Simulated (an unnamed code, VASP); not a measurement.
# Cross-check of Sn between VASP and the unnamed code, part 2 of 3

One calculation is typed for both programs; each brings its own data sets. How far apart do they land? The structure shown is the end of the unnamed-code relaxation below.

VASP 6.6.1 and the unnamed code.

So far: Starting point; the unnamed code: relaxation, r2SCAN.

## 3. VASP: single point, r2SCAN

Level of this step: r2SCAN; plane waves and PAW (Sn_d) (VASP).

The same cell, functional, mesh and smearing now go to VASP, with its own data sets.

Lines of VASP's logs that name or quote its potential files are left out.

Input file INCAR:

```
SYSTEM = Sn
PREC = Accurate
ENCUT = 550
EDIFF = 1E-06
NELM = 120
ISMEAR = 0
SIGMA = 0.015
LREAL = .FALSE.
ALGO = Normal
METAGGA = R2SCAN
LASPH = .TRUE.
NBANDS = 20
LORBIT = 11
LWAVE = .FALSE.
LCHARG = .FALSE.
ISIF = 2
ISYM = 2
GGA_COMPAT = .FALSE.
LMIXTAU = .TRUE.
KPAR = 2
```

Input file POSCAR:

```
Sn
1.0
    0.0000000000      3.4152912358      3.1597593847
    3.4152912358      0.0000000000      3.1597593847
    3.4152912358      3.4152912358      0.0000000000
Sn
2
Direct
    0.4999250307      0.4999250307      0.4998316907
    0.7500749693      0.7500749693      0.7501683093
```

Input file KPOINTS:

```
Points of the shifted mesh
1728
Reciprocal
 0.0416666667  0.0416666667  0.0416666667 1
 0.0416666667  0.0416666667  0.1250000000 1
 0.0416666667  0.0416666667  0.2083333333 1
 0.0416666667  0.0416666667  0.2916666667 1
 0.0416666667  0.0416666667  0.3750000000 1
 0.0416666667  0.0416666667  0.4583333333 1
 0.0416666667  0.0416666667  0.5416666667 1
 0.0416666667  0.0416666667  0.6250000000 1
 0.0416666667  0.0416666667  0.7083333333 1
 0.0416666667  0.0416666667  0.7916666667 1
 0.0416666667  0.0416666667  0.8750000000 1
 0.0416666667  0.0416666667  0.9583333333 1
 0.0416666667  0.1250000000  0.0416666667 1
 0.0416666667  0.1250000000  0.1250000000 1
 0.0416666667  0.1250000000  0.2083333333 1
 0.0416666667  0.1250000000  0.2916666667 1
 0.0416666667  0.1250000000  0.3750000000 1
 0.0416666667  0.1250000000  0.4583333333 1
 0.0416666667  0.1250000000  0.5416666667 1
 0.0416666667  0.1250000000  0.6250000000 1
 0.0416666667  0.1250000000  0.7083333333 1
 0.0416666667  0.1250000000  0.7916666667 1
 0.0416666667  0.1250000000  0.8750000000 1
 0.0416666667  0.1250000000  0.9583333333 1
 0.0416666667  0.2083333333  0.0416666667 1
 0.0416666667  0.2083333333  0.1250000000 1
 0.0416666667  0.2083333333  0.2083333333 1
 0.0416666667  0.2083333333  0.2916666667 1
 0.0416666667  0.2083333333  0.3750000000 1
 0.0416666667  0.2083333333  0.4583333333 1
 0.0416666667  0.2083333333  0.5416666667 1
 0.0416666667  0.2083333333  0.6250000000 1
 0.0416666667  0.2083333333  0.7083333333 1
 0.0416666667  0.2083333333  0.7916666667 1
 0.0416666667  0.2083333333  0.8750000000 1
 0.0416666667  0.2083333333  0.9583333333 1
 0.0416666667  0.2916666667  0.0416666667 1
 0.0416666667  0.2916666667  0.1250000000 1
 0.0416666667  0.2916666667  0.2083333333 1
 0.0416666667  0.2916666667  0.2916666667 1
 0.0416666667  0.2916666667  0.3750000000 1
 0.0416666667  0.2916666667  0.4583333333 1
 0.0416666667  0.2916666667  0.5416666667 1
 0.0416666667  0.2916666667  0.6250000000 1
 0.0416666667  0.2916666667  0.7083333333 1
 0.0416666667  0.2916666667  0.7916666667 1
 0.0416666667  0.2916666667  0.8750000000 1
 0.0416666667  0.2916666667  0.9583333333 1
 0.0416666667  0.3750000000  0.0416666667 1
 0.0416666667  0.3750000000  0.1250000000 1
 0.0416666667  0.3750000000  0.2083333333 1
 0.0416666667  0.3750000000  0.2916666667 1
 0.0416666667  0.3750000000  0.3750000000 1
 0.0416666667  0.3750000000  0.4583333333 1
 0.0416666667  0.3750000000  0.5416666667 1
 0.0416666667  0.3750000000  0.6250000000 1
 0.0416666667  0.3750000000  0.7083333333 1
 0.0416666667  0.3750000000  0.7916666667 1
 0.0416666667  0.3750000000  0.8750000000 1
 0.0416666667  0.3750000000  0.9583333333 1
 0.0416666667  0.4583333333  0.0416666667 1
 0.0416666667  0.4583333333  0.1250000000 1
 0.0416666667  0.4583333333  0.2083333333 1
 0.0416666667  0.4583333333  0.2916666667 1
 0.0416666667  0.4583333333  0.3750000000 1
 0.0416666667  0.4583333333  0.4583333333 1
 0.0416666667  0.4583333333  0.5416666667 1
 0.0416666667  0.4583333333  0.6250000000 1
 0.0416666667  0.4583333333  0.7083333333 1
 0.0416666667  0.4583333333  0.7916666667 1
 0.0416666667  0.4583333333  0.8750000000 1
 0.0416666667  0.4583333333  0.9583333333 1
 0.0416666667  0.5416666667  0.0416666667 1
 0.0416666667  0.5416666667  0.1250000000 1
 0.0416666667  0.5416666667  0.2083333333 1
 0.0416666667  0.5416666667  0.2916666667 1
 0.0416666667  0.5416666667  0.3750000000 1
 0.0416666667  0.5416666667  0.4583333333 1
 0.0416666667  0.5416666667  0.5416666667 1
 0.0416666667  0.5416666667  0.6250000000 1
 0.0416666667  0.5416666667  0.7083333333 1
 0.0416666667  0.5416666667  0.7916666667 1
 0.0416666667  0.5416666667  0.8750000000 1
 0.0416666667  0.5416666667  0.9583333333 1
 0.0416666667  0.6250000000  0.0416666667 1
 0.0416666667  0.6250000000  0.1250000000 1
 0.0416666667  0.6250000000  0.2083333333 1
 0.0416666667  0.6250000000  0.2916666667 1
 0.0416666667  0.6250000000  0.3750000000 1
 0.0416666667  0.6250000000  0.4583333333 1
 0.0416666667  0.6250000000  0.5416666667 1
 0.0416666667  0.6250000000  0.6250000000 1
 0.0416666667  0.6250000000  0.7083333333 1
 0.0416666667  0.6250000000  0.7916666667 1
 0.0416666667  0.6250000000  0.8750000000 1
 0.0416666667  0.6250000000  0.9583333333 1
 0.0416666667  0.7083333333  0.0416666667 1
 0.0416666667  0.7083333333  0.1250000000 1
 0.0416666667  0.7083333333  0.2083333333 1
 0.0416666667  0.7083333333  0.2916666667 1
 0.0416666667  0.7083333333  0.3750000000 1
 0.0416666667  0.7083333333  0.4583333333 1
 0.0416666667  0.7083333333  0.5416666667 1
 0.0416666667  0.7083333333  0.6250000000 1
 0.0416666667  0.7083333333  0.7083333333 1
 0.0416666667  0.7083333333  0.7916666667 1
 0.0416666667  0.7083333333  0.8750000000 1
 0.0416666667  0.7083333333  0.9583333333 1
 0.0416666667  0.7916666667  0.0416666667 1
 0.0416666667  0.7916666667  0.1250000000 1
 0.0416666667  0.7916666667  0.2083333333 1
 0.0416666667  0.7916666667  0.2916666667 1
[... 1390 lines left out ...]
 0.8750000000  0.4583333333  0.1250000000 1
 0.8750000000  0.4583333333  0.2083333333 1
 0.8750000000  0.4583333333  0.2916666667 1
 0.8750000000  0.4583333333  0.3750000000 1
 0.8750000000  0.4583333333  0.4583333333 1
 0.8750000000  0.4583333333  0.5416666667 1
 0.8750000000  0.4583333333  0.6250000000 1
 0.8750000000  0.4583333333  0.7083333333 1
 0.8750000000  0.4583333333  0.7916666667 1
 0.8750000000  0.4583333333  0.8750000000 1
 0.8750000000  0.4583333333  0.9583333333 1
 0.8750000000  0.5416666667  0.0416666667 1
 0.8750000000  0.5416666667  0.1250000000 1
 0.8750000000  0.5416666667  0.2083333333 1
 0.8750000000  0.5416666667  0.2916666667 1
 0.8750000000  0.5416666667  0.3750000000 1
 0.8750000000  0.5416666667  0.4583333333 1
 0.8750000000  0.5416666667  0.5416666667 1
 0.8750000000  0.5416666667  0.6250000000 1
 0.8750000000  0.5416666667  0.7083333333 1
 0.8750000000  0.5416666667  0.7916666667 1
 0.8750000000  0.5416666667  0.8750000000 1
 0.8750000000  0.5416666667  0.9583333333 1
 0.8750000000  0.6250000000  0.0416666667 1
 0.8750000000  0.6250000000  0.1250000000 1
 0.8750000000  0.6250000000  0.2083333333 1
 0.8750000000  0.6250000000  0.2916666667 1
 0.8750000000  0.6250000000  0.3750000000 1
 0.8750000000  0.6250000000  0.4583333333 1
 0.8750000000  0.6250000000  0.5416666667 1
 0.8750000000  0.6250000000  0.6250000000 1
 0.8750000000  0.6250000000  0.7083333333 1
 0.8750000000  0.6250000000  0.7916666667 1
 0.8750000000  0.6250000000  0.8750000000 1
 0.8750000000  0.6250000000  0.9583333333 1
 0.8750000000  0.7083333333  0.0416666667 1
 0.8750000000  0.7083333333  0.1250000000 1
 0.8750000000  0.7083333333  0.2083333333 1
 0.8750000000  0.7083333333  0.2916666667 1
 0.8750000000  0.7083333333  0.3750000000 1
 0.8750000000  0.7083333333  0.4583333333 1
 0.8750000000  0.7083333333  0.5416666667 1
 0.8750000000  0.7083333333  0.6250000000 1
 0.8750000000  0.7083333333  0.7083333333 1
 0.8750000000  0.7083333333  0.7916666667 1
 0.8750000000  0.7083333333  0.8750000000 1
 0.8750000000  0.7083333333  0.9583333333 1
 0.8750000000  0.7916666667  0.0416666667 1
 0.8750000000  0.7916666667  0.1250000000 1
 0.8750000000  0.7916666667  0.2083333333 1
 0.8750000000  0.7916666667  0.2916666667 1
 0.8750000000  0.7916666667  0.3750000000 1
 0.8750000000  0.7916666667  0.4583333333 1
 0.8750000000  0.7916666667  0.5416666667 1
 0.8750000000  0.7916666667  0.6250000000 1
 0.8750000000  0.7916666667  0.7083333333 1
 0.8750000000  0.7916666667  0.7916666667 1
 0.8750000000  0.7916666667  0.8750000000 1
 0.8750000000  0.7916666667  0.9583333333 1
 0.8750000000  0.8750000000  0.0416666667 1
 0.8750000000  0.8750000000  0.1250000000 1
 0.8750000000  0.8750000000  0.2083333333 1
 0.8750000000  0.8750000000  0.2916666667 1
 0.8750000000  0.8750000000  0.3750000000 1
 0.8750000000  0.8750000000  0.4583333333 1
 0.8750000000  0.8750000000  0.5416666667 1
 0.8750000000  0.8750000000  0.6250000000 1
 0.8750000000  0.8750000000  0.7083333333 1
 0.8750000000  0.8750000000  0.7916666667 1
 0.8750000000  0.8750000000  0.8750000000 1
 0.8750000000  0.8750000000  0.9583333333 1
 0.8750000000  0.9583333333  0.0416666667 1
 0.8750000000  0.9583333333  0.1250000000 1
 0.8750000000  0.9583333333  0.2083333333 1
 0.8750000000  0.9583333333  0.2916666667 1
 0.8750000000  0.9583333333  0.3750000000 1
 0.8750000000  0.9583333333  0.4583333333 1
 0.8750000000  0.9583333333  0.5416666667 1
 0.8750000000  0.9583333333  0.6250000000 1
 0.8750000000  0.9583333333  0.7083333333 1
 0.8750000000  0.9583333333  0.7916666667 1
 0.8750000000  0.9583333333  0.8750000000 1
 0.8750000000  0.9583333333  0.9583333333 1
 0.9583333333  0.0416666667  0.0416666667 1
 0.9583333333  0.0416666667  0.1250000000 1
 0.9583333333  0.0416666667  0.2083333333 1
 0.9583333333  0.0416666667  0.2916666667 1
 0.9583333333  0.0416666667  0.3750000000 1
 0.9583333333  0.0416666667  0.4583333333 1
 0.9583333333  0.0416666667  0.5416666667 1
 0.9583333333  0.0416666667  0.6250000000 1
 0.9583333333  0.0416666667  0.7083333333 1
 0.9583333333  0.0416666667  0.7916666667 1
 0.9583333333  0.0416666667  0.8750000000 1
 0.9583333333  0.0416666667  0.9583333333 1
 0.9583333333  0.1250000000  0.0416666667 1
 0.9583333333  0.1250000000  0.1250000000 1
 0.9583333333  0.1250000000  0.2083333333 1
 0.9583333333  0.1250000000  0.2916666667 1
 0.9583333333  0.1250000000  0.3750000000 1
 0.9583333333  0.1250000000  0.4583333333 1
 0.9583333333  0.1250000000  0.5416666667 1
 0.9583333333  0.1250000000  0.6250000000 1
 0.9583333333  0.1250000000  0.7083333333 1
 0.9583333333  0.1250000000  0.7916666667 1
 0.9583333333  0.1250000000  0.8750000000 1
 0.9583333333  0.1250000000  0.9583333333 1
 0.9583333333  0.2083333333  0.0416666667 1
 0.9583333333  0.2083333333  0.1250000000 1
 0.9583333333  0.2083333333  0.2083333333 1
 0.9583333333  0.2083333333  0.2916666667 1
 0.9583333333  0.2083333333  0.3750000000 1
 0.9583333333  0.2083333333  0.4583333333 1
 0.9583333333  0.2083333333  0.5416666667 1
 0.9583333333  0.2083333333  0.6250000000 1
 0.9583333333  0.2083333333  0.7083333333 1
 0.9583333333  0.2083333333  0.7916666667 1
 0.9583333333  0.2083333333  0.8750000000 1
 0.9583333333  0.2083333333  0.9583333333 1
 0.9583333333  0.2916666667  0.0416666667 1
 0.9583333333  0.2916666667  0.1250000000 1
 0.9583333333  0.2916666667  0.2083333333 1
 0.9583333333  0.2916666667  0.2916666667 1
 0.9583333333  0.2916666667  0.3750000000 1
 0.9583333333  0.2916666667  0.4583333333 1
 0.9583333333  0.2916666667  0.5416666667 1
 0.9583333333  0.2916666667  0.6250000000 1
 0.9583333333  0.2916666667  0.7083333333 1
 0.9583333333  0.2916666667  0.7916666667 1
 0.9583333333  0.2916666667  0.8750000000 1
 0.9583333333  0.2916666667  0.9583333333 1
 0.9583333333  0.3750000000  0.0416666667 1
 0.9583333333  0.3750000000  0.1250000000 1
 0.9583333333  0.3750000000  0.2083333333 1
 0.9583333333  0.3750000000  0.2916666667 1
 0.9583333333  0.3750000000  0.3750000000 1
 0.9583333333  0.3750000000  0.4583333333 1
 0.9583333333  0.3750000000  0.5416666667 1
 0.9583333333  0.3750000000  0.6250000000 1
 0.9583333333  0.3750000000  0.7083333333 1
 0.9583333333  0.3750000000  0.7916666667 1
 0.9583333333  0.3750000000  0.8750000000 1
 0.9583333333  0.3750000000  0.9583333333 1
 0.9583333333  0.4583333333  0.0416666667 1
 0.9583333333  0.4583333333  0.1250000000 1
 0.9583333333  0.4583333333  0.2083333333 1
 0.9583333333  0.4583333333  0.2916666667 1
 0.9583333333  0.4583333333  0.3750000000 1
 0.9583333333  0.4583333333  0.4583333333 1
 0.9583333333  0.4583333333  0.5416666667 1
 0.9583333333  0.4583333333  0.6250000000 1
 0.9583333333  0.4583333333  0.7083333333 1
 0.9583333333  0.4583333333  0.7916666667 1
 0.9583333333  0.4583333333  0.8750000000 1
 0.9583333333  0.4583333333  0.9583333333 1
 0.9583333333  0.5416666667  0.0416666667 1
 0.9583333333  0.5416666667  0.1250000000 1
 0.9583333333  0.5416666667  0.2083333333 1
 0.9583333333  0.5416666667  0.2916666667 1
 0.9583333333  0.5416666667  0.3750000000 1
 0.9583333333  0.5416666667  0.4583333333 1
 0.9583333333  0.5416666667  0.5416666667 1
 0.9583333333  0.5416666667  0.6250000000 1
 0.9583333333  0.5416666667  0.7083333333 1
 0.9583333333  0.5416666667  0.7916666667 1
 0.9583333333  0.5416666667  0.8750000000 1
 0.9583333333  0.5416666667  0.9583333333 1
 0.9583333333  0.6250000000  0.0416666667 1
 0.9583333333  0.6250000000  0.1250000000 1
 0.9583333333  0.6250000000  0.2083333333 1
 0.9583333333  0.6250000000  0.2916666667 1
 0.9583333333  0.6250000000  0.3750000000 1
 0.9583333333  0.6250000000  0.4583333333 1
 0.9583333333  0.6250000000  0.5416666667 1
 0.9583333333  0.6250000000  0.6250000000 1
 0.9583333333  0.6250000000  0.7083333333 1
 0.9583333333  0.6250000000  0.7916666667 1
 0.9583333333  0.6250000000  0.8750000000 1
 0.9583333333  0.6250000000  0.9583333333 1
 0.9583333333  0.7083333333  0.0416666667 1
 0.9583333333  0.7083333333  0.1250000000 1
 0.9583333333  0.7083333333  0.2083333333 1
 0.9583333333  0.7083333333  0.2916666667 1
 0.9583333333  0.7083333333  0.3750000000 1
 0.9583333333  0.7083333333  0.4583333333 1
 0.9583333333  0.7083333333  0.5416666667 1
 0.9583333333  0.7083333333  0.6250000000 1
 0.9583333333  0.7083333333  0.7083333333 1
 0.9583333333  0.7083333333  0.7916666667 1
 0.9583333333  0.7083333333  0.8750000000 1
 0.9583333333  0.7083333333  0.9583333333 1
 0.9583333333  0.7916666667  0.0416666667 1
 0.9583333333  0.7916666667  0.1250000000 1
 0.9583333333  0.7916666667  0.2083333333 1
 0.9583333333  0.7916666667  0.2916666667 1
 0.9583333333  0.7916666667  0.3750000000 1
 0.9583333333  0.7916666667  0.4583333333 1
 0.9583333333  0.7916666667  0.5416666667 1
 0.9583333333  0.7916666667  0.6250000000 1
 0.9583333333  0.7916666667  0.7083333333 1
 0.9583333333  0.7916666667  0.7916666667 1
 0.9583333333  0.7916666667  0.8750000000 1
 0.9583333333  0.7916666667  0.9583333333 1
 0.9583333333  0.8750000000  0.0416666667 1
 0.9583333333  0.8750000000  0.1250000000 1
 0.9583333333  0.8750000000  0.2083333333 1
 0.9583333333  0.8750000000  0.2916666667 1
 0.9583333333  0.8750000000  0.3750000000 1
 0.9583333333  0.8750000000  0.4583333333 1
 0.9583333333  0.8750000000  0.5416666667 1
 0.9583333333  0.8750000000  0.6250000000 1
 0.9583333333  0.8750000000  0.7083333333 1
 0.9583333333  0.8750000000  0.7916666667 1
 0.9583333333  0.8750000000  0.8750000000 1
 0.9583333333  0.8750000000  0.9583333333 1
 0.9583333333  0.9583333333  0.0416666667 1
 0.9583333333  0.9583333333  0.1250000000 1
 0.9583333333  0.9583333333  0.2083333333 1
 0.9583333333  0.9583333333  0.2916666667 1
 0.9583333333  0.9583333333  0.3750000000 1
 0.9583333333  0.9583333333  0.4583333333 1
 0.9583333333  0.9583333333  0.5416666667 1
 0.9583333333  0.9583333333  0.6250000000 1
 0.9583333333  0.9583333333  0.7083333333 1
 0.9583333333  0.9583333333  0.7916666667 1
 0.9583333333  0.9583333333  0.8750000000 1
 0.9583333333  0.9583333333  0.9583333333 1
```

PAW data sets: Sn_d (PBE family, release 64).

The run is started by

```
$ mpirun -np 2 vasp_std
```

The program printed:

```text
[banner, memory and clock lines left out]
running    2 mpi-ranks, on    1 nodes
 distrk:  each k-point on    1 cores,    2 groups
 distr:  one band on    1 cores,    1 groups

 POSCAR found type information on POSCAR Sn
 POSCAR found :  1 types and       2 ions
|                                                                             |
|               ----> ADVICE to this user running VASP <----                  |
|                                                                             |
|     You enforced a specific xc type in the INCAR file but a different       |
|     [... a line on the potential file left out ...]
|     I HOPE YOU KNOW WHAT YOU ARE DOING!                                     |
|                                                                             |

 LDA part: xc-table for (None), standard interpolation
 POSCAR, INCAR and KPOINTS ok, starting setup
 FFT: planning ... GRIDC
 FFT: planning ... GRID_SOFT
 FFT: planning ... GRID
 WAVECAR not read
 entering main loop
       N       E                     dE             d eps       ncg     rms          rms(c)
DAV:   1     0.185979175312E+03    0.18598E+03   -0.15844E+04 69448   0.210E+03
DAV:   2    -0.287887415468E+02   -0.21477E+03   -0.21086E+03 69276   0.461E+02
DAV:   3    -0.528544023259E+02   -0.24066E+02   -0.23910E+02 79168   0.149E+02
DAV:   4    -0.536562490360E+02   -0.80185E+00   -0.80098E+00 78244   0.304E+01
DAV:   5    -0.536871880555E+02   -0.30939E-01   -0.30938E-01100052   0.572E+00    0.442E+00
DAV:   6    -0.496225628908E+02    0.40646E+01   -0.13591E+00 73232   0.196E+01    0.214E+00
DAV:   7    -0.489300387886E+02    0.69252E+00   -0.46312E-01 70740   0.792E+00    0.818E-01
DAV:   8    -0.495231966434E+02   -0.59316E+00   -0.36606E-01 69228   0.529E+00    0.412E-01
DAV:   9    -0.494411774728E+02    0.82019E-01   -0.24641E-02 76632   0.133E+00    0.264E-01
DAV:  10    -0.494382170138E+02    0.29605E-02   -0.32456E-03 71720   0.535E-01    0.232E-01
DAV:  11    -0.494431549503E+02   -0.49379E-02   -0.35835E-03 74220   0.708E-01    0.435E-02
DAV:  12    -0.494509378442E+02   -0.77829E-02   -0.34436E-03 69420   0.578E-01    0.228E-02
DAV:  13    -0.494518576058E+02   -0.91976E-03   -0.21555E-04 79720   0.126E-01    0.122E-02
DAV:  14    -0.494527295474E+02   -0.87194E-03   -0.41666E-04 69468   0.209E-01    0.450E-03
DAV:  15    -0.494527348330E+02   -0.52855E-05   -0.36752E-05 71880   0.616E-02    0.311E-03
DAV:  16    -0.494527547782E+02   -0.19945E-04   -0.79390E-06 56876   0.259E-02    0.122E-03
DAV:  17    -0.494527603345E+02   -0.55563E-05   -0.22635E-06 60040   0.164E-02    0.132E-03
DAV:  18    -0.494527624066E+02   -0.20721E-05   -0.75546E-07 58520   0.909E-03    0.998E-04
DAV:  19    -0.494527633442E+02   -0.93758E-06   -0.14874E-07 43460   0.467E-03
   1 F= -.49452763E+02 E0= -.49452762E+02  d E =-.295693E-05
```

Hardware: 2 MPI ranks of Intel Xeon Platinum 8259CL at 2.50GHz (Skylake/Cascade Lake), shared host.

[end of part 2 of 3]

[Lines on the potential files, build, host, timing and source positions are cut from VASP's logs without a mark.]

[Logs are printed without paths, hosts, clocks, repeated set-up lines and the standing remarks that a program may print on its own settings, such as how far it seeks lower states.]

[Hosts, paths, dates, database ids (printed as entryN), source tags and the programs' standing remarks are cut or masked in the printed files.]

[VASP runs that did not converge can be left out without a line of their own.]
